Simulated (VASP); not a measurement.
# BaGaSi (P-6m2) in VASP: single point with r2SCAN

Aim: the single point of BaGaSi with r2SCAN.

Program: VASP 6.6.1. These are calculated values, not measurements. Logs are shortened: lines on timing, memory, paths and dates and some standing lists are left out, and cuts for length are marked.

**1. The cell of the first run**

The structure is hexagonal, space group P-6m2 (No. 187). Conventional cell: a = 4.118 Å, b = 4.118 Å, c = 5.036 Å, α = 90.00°, β = 90.00°, γ = 120.00°. Ba (site symmetry -6m2) has 6 Ga at 3.46 Å and 6 Si at 3.46 Å and 6 Ba at 4.12 Å within 4.6 Å. Within 3.1 Å of Ga (site symmetry -6m2) lie 3 Si at 2.38 Å. Within 3.1 Å of Si (site symmetry -6m2) lie 3 Ga at 2.38 Å.

**2. Single point, r2SCAN (strained)**

The input, POSCAR:

```
BaGaSi
1.0
    4.1181669032      0.0000000000      0.0000000000
   -2.0590834515      3.5664371551      0.0000000000
    0.0000000000      0.0000000000      5.0358479740
Ba Ga Si
1 1 1
Direct
    0.0000000000      0.0000000000      0.0000000000
    0.3333333300      0.6666666700      0.5000000000
    0.6666666700      0.3333333300      0.5000000000
```

The input, INCAR.step1:

```
SYSTEM = BaGaSi
PREC = Accurate
ENCUT = 520
ISMEAR = 0
SIGMA = 0.1
LREAL = .FALSE.
LASPH = .TRUE.
NELM = 100
NBANDS = 20
GGA = PE
ALGO = Normal
EDIFF = 1E-4
LWAVE = .TRUE.
LCHARG = .FALSE.
```

The input, INCAR.step2:

```
SYSTEM = BaGaSi
PREC = Accurate
ENCUT = 520
EDIFF = 1E-6
ISMEAR = 0
SIGMA = 0.1
LREAL = .FALSE.
LASPH = .TRUE.
NELM = 100
ALGO = Normal
ISIF = 2
LWAVE = .FALSE.
LCHARG = .FALSE.
METAGGA = R2SCAN
LMIXTAU = .TRUE.
NBANDS = 20
ISTART = 1
```

The input, KPOINTS:

```
regular mesh
0
G
  12 12 8
  0 0 0
```

Potentials or basis: VASP PAW PBE potentials, release 64 (Ba_sv, Ga_d, Si).

Command:

```console
$ cat potpaw_PBE.64/Ba_sv/POTCAR potpaw_PBE.64/Ga_d/POTCAR potpaw_PBE.64/Si/POTCAR > POTCAR
$ cp INCAR.step1 INCAR
$ mpirun -np 1 vasp_std > vasp.out
$ cp INCAR.step2 INCAR
$ mpirun -np 1 vasp_std > vasp.out
```

OUTCAR:

```text
SYSTEM = BaGaSi
   PREC = Accurate
   ENCUT = 520
   EDIFF = 1E-6
   ISMEAR = 0
   LREAL = .FALSE.
   LASPH = .TRUE.
   NELM = 100
   ISIF = 2
   METAGGA = R2SCAN
   ISTART = 1

 ion  position               nearest neighbor table
   1  0.000  0.000  0.000-   2 3.46   3 3.46   2 3.46   3 3.46   2 3.46   2 3.46   3 3.46   3 3.46
                             3 3.46   3 3.46   2 3.46   2 3.46
   2  0.333  0.667  0.500-   3 2.38   3 2.38   3 2.38   1 3.46   1 3.46   1 3.46   1 3.46   1 3.46
                             1 3.46
   3  0.667  0.333  0.500-   2 2.38   2 2.38   2 2.38   1 3.46   1 3.46   1 3.46   1 3.46   1 3.46
                             1 3.46

  LATTYP: Found a hexagonal cell.
 ALAT       =     4.1181669032
 C/A-ratio  =     1.2228372702

  Lattice vectors:

 A1 = (   4.1181669032,   0.0000000000,   0.0000000000)
 A2 = (  -2.0590834515,   3.5664371551,   0.0000000000)
 A3 = (   0.0000000000,   0.0000000000,   5.0358479740)

Analysis of symmetry for initial positions (statically):
=====================================================================
 Subroutine PRICEL returns:
 Original cell was already a primitive cell.

 Routine SETGRP: Setting up the symmetry group for a
 hexagonal supercell.

 Subroutine GETGRP returns: Found 12 space group operations
 (whereof 12 operations were pure point group operations)
 out of a pool of 24 trial point group operations.

The static configuration has the point symmetry D_3h.

Analysis of symmetry for dynamics (positions and initial velocities):
=====================================================================
 Subroutine PRICEL returns:
 Original cell was already a primitive cell.

 Routine SETGRP: Setting up the symmetry group for a
 hexagonal supercell.

 Subroutine GETGRP returns: Found 12 space group operations
 (whereof 12 operations were pure point group operations)
 out of a pool of 24 trial point group operations.

The dynamic configuration has the point symmetry D_3h.

 Subroutine INISYM returns: Found 12 space group operations
 (whereof 12 operations are pure point group operations),
 and found     1 'primitive' translations

----------------------------------------------------------------------------------------

                                     Primitive cell

  volume of cell :      73.9624

  direct lattice vectors                    reciprocal lattice vectors
     4.118166903  0.000000000  0.000000000     0.242826487  0.140195937  0.000000000
    -2.059083451  3.566437155  0.000000000     0.000000000  0.280391875  0.000000000
     0.000000000  0.000000000  5.035847974     0.000000000  0.000000000  0.198576288

  length of vectors
     4.118166903  4.118166903  5.035847974     0.280391875  0.280391875  0.198576288

  position of ions in fractional coordinates (direct lattice)
     0.000000000  0.000000000  0.000000000
     0.333333330  0.666666670  0.500000000
     0.666666670  0.333333330  0.500000000

  ion indices of the primitive-cell ions
   primitive index   ion index
                 1           1
                 2           2
                 3           3

----------------------------------------------------------------------------------------

 KPOINTS: regular mesh

Automatic generation of k-mesh.
 Grid dimensions read from file:
 generate k-points for:   12   12    8

 Generating k-lattice:

  Cartesian coordinates                     Fractional coordinates (reciprocal lattice)
     0.020235541  0.011682995  0.000000000     0.083333333  0.000000000  0.000000000
     0.000000000  0.023365990  0.000000000     0.000000000  0.083333333  0.000000000
     0.000000000  0.000000000  0.024822036     0.000000000  0.000000000  0.125000000

  Length of vectors
     0.023365990  0.023365990  0.024822036

  Shift w.r.t. Gamma in fractional coordinates (k-lattice)
     0.000000000  0.000000000  0.000000000

 Subroutine IBZKPT returns following result:
 ===========================================

 Found     95 irreducible k-points:

 Following reciprocal coordinates:
            Coordinates               Weight
  0.000000  0.000000  0.000000      1.000000
  0.083333  0.000000  0.000000      6.000000
  0.166667  0.000000  0.000000      6.000000
  0.250000  0.000000  0.000000      6.000000
  0.333333  0.000000  0.000000      6.000000
  0.416667  0.000000  0.000000      6.000000
[... 16 lines left out ...]
  0.250000  0.000000  0.125000     12.000000
  0.333333  0.000000  0.125000     12.000000
 [... further k-points ...]
   k-points           NKPTS =     95   k-points in BZ     NKDIM =     95   number of bands    NBANDS=     20
   number of dos      NEDOS =    301   number of ions     NIONS =      3
   total plane-waves  NPLWV =  40960
   dimension x,y,z NGX =    32 NGY =   32 NGZ =   40
   dimension x,y,z NGXF=    64 NGYF=   64 NGZF=   80
   ions per type =               1   1   1
   NGX,Y,Z   is equivalent  to a cutoff of  12.92, 12.92, 13.21 a.u.
   NGXF,Y,Z  is equivalent  to a cutoff of  25.84, 25.84, 26.41 a.u.
 SYSTEM =  BaGaSi
   PREC   = accura    normal or accurate (medium, high low for compatibility)
   ISTART =      1    job   : 0-new  1-cont  2-samecut
   ICHARG =      0    charge: 1-file 2-atom 10-const
   ISPIN  =      1    spin polarized calculation?
   LNONCOLLINEAR =      F non collinear calculations
   LSORBIT =      F    spin-orbit coupling
   LASPH  =      T    aspherical Exc in radial PAW
   ENCUT  =  520.0 eV  38.22 Ry    6.18 a.u.   7.66  7.66  9.36*2*pi/ulx,y,z
   NELM   =    100;   NELMIN=  2; NELMDL=  0     # of ELM steps
   EDIFF  = 0.1E-05   stopping-criterion for ELM
   LREAL  =      F    real-space projection
   EDIFFG = 0.1E-04   stopping-criterion for IOM
   NSW    =      0    number of steps for IOM
   IBRION =     -1    ionic relax: 0-MD 1-quasi-New 2-CG
   NFREE  =      0    steps in history (QN), initial steepest desc. (CG)
   ISIF   =      2    stress and relaxation
   ISYM   =      2    0-nonsym 1-usesym 2-fastsym
   POTIM  = 0.5000    time-step for ionic-motion
   TEBEG  =    0.0;   TEEND  =   0.0 temperature during run
   PSTRESS=    0.0 pullay stress
   NELECT =      27.0000    total number of electrons
   NUPDOWN=      -1.0000    fix difference up-down
   EMIN   =  10.00;   EMAX   =-10.00  energy-range for DOS
   EFERMI =   0.00;   METHOD = LEGACY
   ISMEAR =     0;   SIGMA  =   0.10  broadening in eV -4-tet -1-fermi 0-gaus
   EFERMI_NEDOS =   21; number of points for ismear=-14 and -15
   IALGO  =     38    algorithm
   IMIX   =      4    mixing-type and parameters
     AMIX     =   0.40;   BMIX     =  1.00
     AMIX_MAG =   1.60;   BMIX_MAG =  1.00
  volume/ion in A,a.u.               =      24.65       166.37
  Fermi-wavevector in a.u.,A,eV,Ry     =   1.170018  2.211013 18.625574  1.368941
  Thomas-Fermi vector in A             =   2.306482
   LORBIT       =      0    0 simple, 1 ext, 2 COOP (PROOUT), +10 PAW based schemes
   METAGGA = R2SCAN    functional components
   LHFCALC =     F    Hartree Fock is set to
   AEXX    =    0.0000 exact exchange contribution
   IVDW    =     0    specifies the selected vdW correction
   LEPSILON=     F    determine dielectric tensor
   LRPA    =     F    only Hartree local field effects (RPA)
 non-spin polarized calculation
 Gauss-broadening in eV      SIGMA  =   0.10
  energy-cutoff  :      520.00
  volume of cell :       73.96
 maximum number of plane-waves:      2016
 NGX is ok and might be reduce to    32
   NGX = 15   NGY = 15   NGZ = 19

 number of electron      27.0000006 magnetization

 Free energy of the ion-electron system (eV)
  ---------------------------------------------------
  ext. energy  EPLUGINS =         0.00000000
  ---------------------------------------------------
  free energy    TOTEN  =       -48.14868199 eV

  energy without entropy =      -48.14318140  energy(sigma->0) =      -48.14593170

 E-fermi :   4.9069     XC(G=0): -10.4406

 val. band max:        4.9058224560   @ k =   0.2500   0.2500   0.1250
 cond. band min:       4.9234214558   @ k =   0.0833   0.0000   0.0000
 fundamental gap:      0.0175989998
 Fermi energy:         4.9069337694

 k-point     1 :       0.0000    0.0000    0.0000
  band No.  band energies     occupation
      1     -23.8216      2.00000
      2     -10.4852      2.00000
      3     -10.4851      2.00000
      4     -10.4641      2.00000
      5     -10.3841      2.00000
      6     -10.3841      2.00000
[... 12 lines left out ...]
     19       9.1717      0.00000
     20       9.5569      0.00000

 k-point     2 :       0.0833    0.0000    0.0000
  band No.  band energies     occupation
      1     -23.8160      2.00000
      2     -10.4881      2.00000
      3     -10.4824      2.00000
      4     -10.4597      2.00000
      5     -10.3874      2.00000
      6     -10.3843      2.00000
[... 12 lines left out ...]
     19       9.4122      0.00000
     20       9.4542      0.00000

 k-point     3 :       0.1667    0.0000    0.0000
  band No.  band energies     occupation
      1     -23.8004      2.00000
      2     -10.4941      2.00000
      3     -10.4748      2.00000
      4     -10.4498      2.00000
      5     -10.3963      2.00000
      6     -10.3851      2.00000
[... 12 lines left out ...]
     19       8.9769      0.00000
     20       9.0834      0.00000

 k-point     4 :       0.2500    0.0000    0.0000
  band No.  band energies     occupation
      1     -23.7789      2.00000
      2     -10.5005      2.00000
      3     -10.4642      2.00000
      4     -10.4388      2.00000
      5     -10.4076      2.00000
      6     -10.3862      2.00000
[... 12 lines left out ...]
     19       9.1092      0.00000
     20      10.1550      0.00000

 k-point     5 :       0.3333    0.0000    0.0000
  band No.  band energies     occupation
      1     -23.7573      2.00000
      2     -10.5061      2.00000
      3     -10.4535      2.00000
      4     -10.4295      2.00000
      5     -10.4181      2.00000
      6     -10.3872      2.00000
[... 12 lines left out ...]
     19       9.9105      0.00000
     20      11.7057      0.00000

 k-point     6 :       0.4167    0.0000    0.0000
  band No.  band energies     occupation
      1     -23.7413      2.00000
      2     -10.5098      2.00000
      3     -10.4456      2.00000
      4     -10.4254      2.00000
      5     -10.4238      2.00000
      6     -10.3880      2.00000
[... 12 lines left out ...]
     19      10.7654      0.00000
     20      12.1495      0.00000

 k-point     7 :       0.5000    0.0000    0.0000
  band No.  band energies     occupation
      1     -23.7355      2.00000
      2     -10.5112      2.00000
      3     -10.4427      2.00000
      4     -10.4279      2.00000
      5     -10.4220      2.00000
      6     -10.3883      2.00000
[... 12 lines left out ...]
     19      11.2037      0.00000
     20      11.7033      0.00000
[... 277 lines left out ...]
 k-point    20 :       0.0000    0.0000    0.1250
  band No.  band energies     occupation
      1     -23.8207      2.00000
      2     -10.4846      2.00000
      3     -10.4845      2.00000
      4     -10.4645      2.00000
      5     -10.3849      2.00000
      6     -10.3849      2.00000
[... 12 lines left out ...]
     19       8.8651      0.00000
     20      10.2695      0.00000

 k-point    21 :       0.0833    0.0000    0.1250
  band No.  band energies     occupation
      1     -23.8150      2.00000
      2     -10.4876      2.00000
      3     -10.4818      2.00000
      4     -10.4599      2.00000
      5     -10.3880      2.00000
      6     -10.3853      2.00000
[... 12 lines left out ...]
     19       9.1681      0.00000
     20       9.8301      0.00000

 k-point    22 :       0.1667    0.0000    0.1250
  band No.  band energies     occupation
      1     -23.7995      2.00000
      2     -10.4936      2.00000
      3     -10.4743      2.00000
      4     -10.4497      2.00000
      5     -10.3961      2.00000
      6     -10.3863      2.00000
[... 12 lines left out ...]
     19       9.4348      0.00000
     20       9.6708      0.00000

 k-point    23 :       0.2500    0.0000    0.1250
  band No.  band energies     occupation
      1     -23.7781      2.00000
      2     -10.5002      2.00000
      3     -10.4639      2.00000
      4     -10.4382      2.00000
      5     -10.4063      2.00000
      6     -10.3876      2.00000
[... 12 lines left out ...]
     19       9.7010      0.00000
     20      10.1726      0.00000

 k-point    24 :       0.3333    0.0000    0.1250
  band No.  band energies     occupation
      1     -23.7566      2.00000
      2     -10.5062      2.00000
      3     -10.4533      2.00000
      4     -10.4289      2.00000
      5     -10.4154      2.00000
      6     -10.3890      2.00000
[... 12 lines left out ...]
     19      10.1215      0.00000
     20      11.1587      0.00000

 [... further k-points ...]

------------------------ aborting loop because EDIFF is reached ----------------------------------------

  FORCE on cell =-STRESS in cart. coord.  units (eV):
  Direction    XX          YY          ZZ          XY          YZ          ZX
  --------------------------------------------------------------------------------------
  -------------------------------------------------------------------------------------
  Total        2.8383366      2.8383366      2.2255301      0.0000000      0.0000000      0.0000000
  in kB       61.4841738     61.4841738     48.2095340      0.0000000      0.0000000      0.0000000
  external PRESSURE =      57.0592939 kB  Pullay stress =       0.0000000 kB

 VOLUME and BASIS-vectors are now :
 -----------------------------------------------------------------------------
  energy-cutoff  :      520.00
  volume of cell :       73.96
      direct lattice vectors                 reciprocal lattice vectors
     4.118166903  0.000000000  0.000000000     0.242826487  0.140195937  0.000000000
    -2.059083451  3.566437155  0.000000000     0.000000000  0.280391875  0.000000000
     0.000000000  0.000000000  5.035847974     0.000000000  0.000000000  0.198576288

 POSITION                                       TOTAL-FORCE (eV/Angst)
 -----------------------------------------------------------------------------------
      0.00000      0.00000      0.00000         0.000000      0.000000      0.000000
     -0.00000      2.37762      2.51792        -0.000000     -0.000000      0.000000
      2.05908      1.18881      2.51792         0.000000     -0.000000      0.000000
 -----------------------------------------------------------------------------------
    total drift:                                0.000015     -0.000009     -0.000000

  FREE ENERGIE OF THE ION-ELECTRON SYSTEM (eV)
  ---------------------------------------------------
  free  energy   TOTEN  =       -48.1486819940 eV

  energy  without entropy=      -48.1431813989  energy(sigma->0) =      -48.14593170
```

Wall time 8.1 min (1 thread of AMD EPYC 7R13 (Zen 3), shared host); peak memory 0.29 GiB.

Results:

| Property | Result |
| --- | --- |
| Free energy | -48.1487 eV |
| Pressure | 5.7 GPa |
| Band gap on the k mesh | zero (an odd number of electrons rules out a gap without spin polarisation) |

Stress tensor (GPa, compression positive):
```
6.15 0.00 0.00
0.00 6.15 0.00
0.00 0.00 4.82
```

Caveat: the cell differs from its parent crystal (strained); the cell stands under pressure; the PAW data sets were made with another functional, which shifts forces and pressure a little; spin-orbit coupling is left out, which moves the levels of the heavy elements.
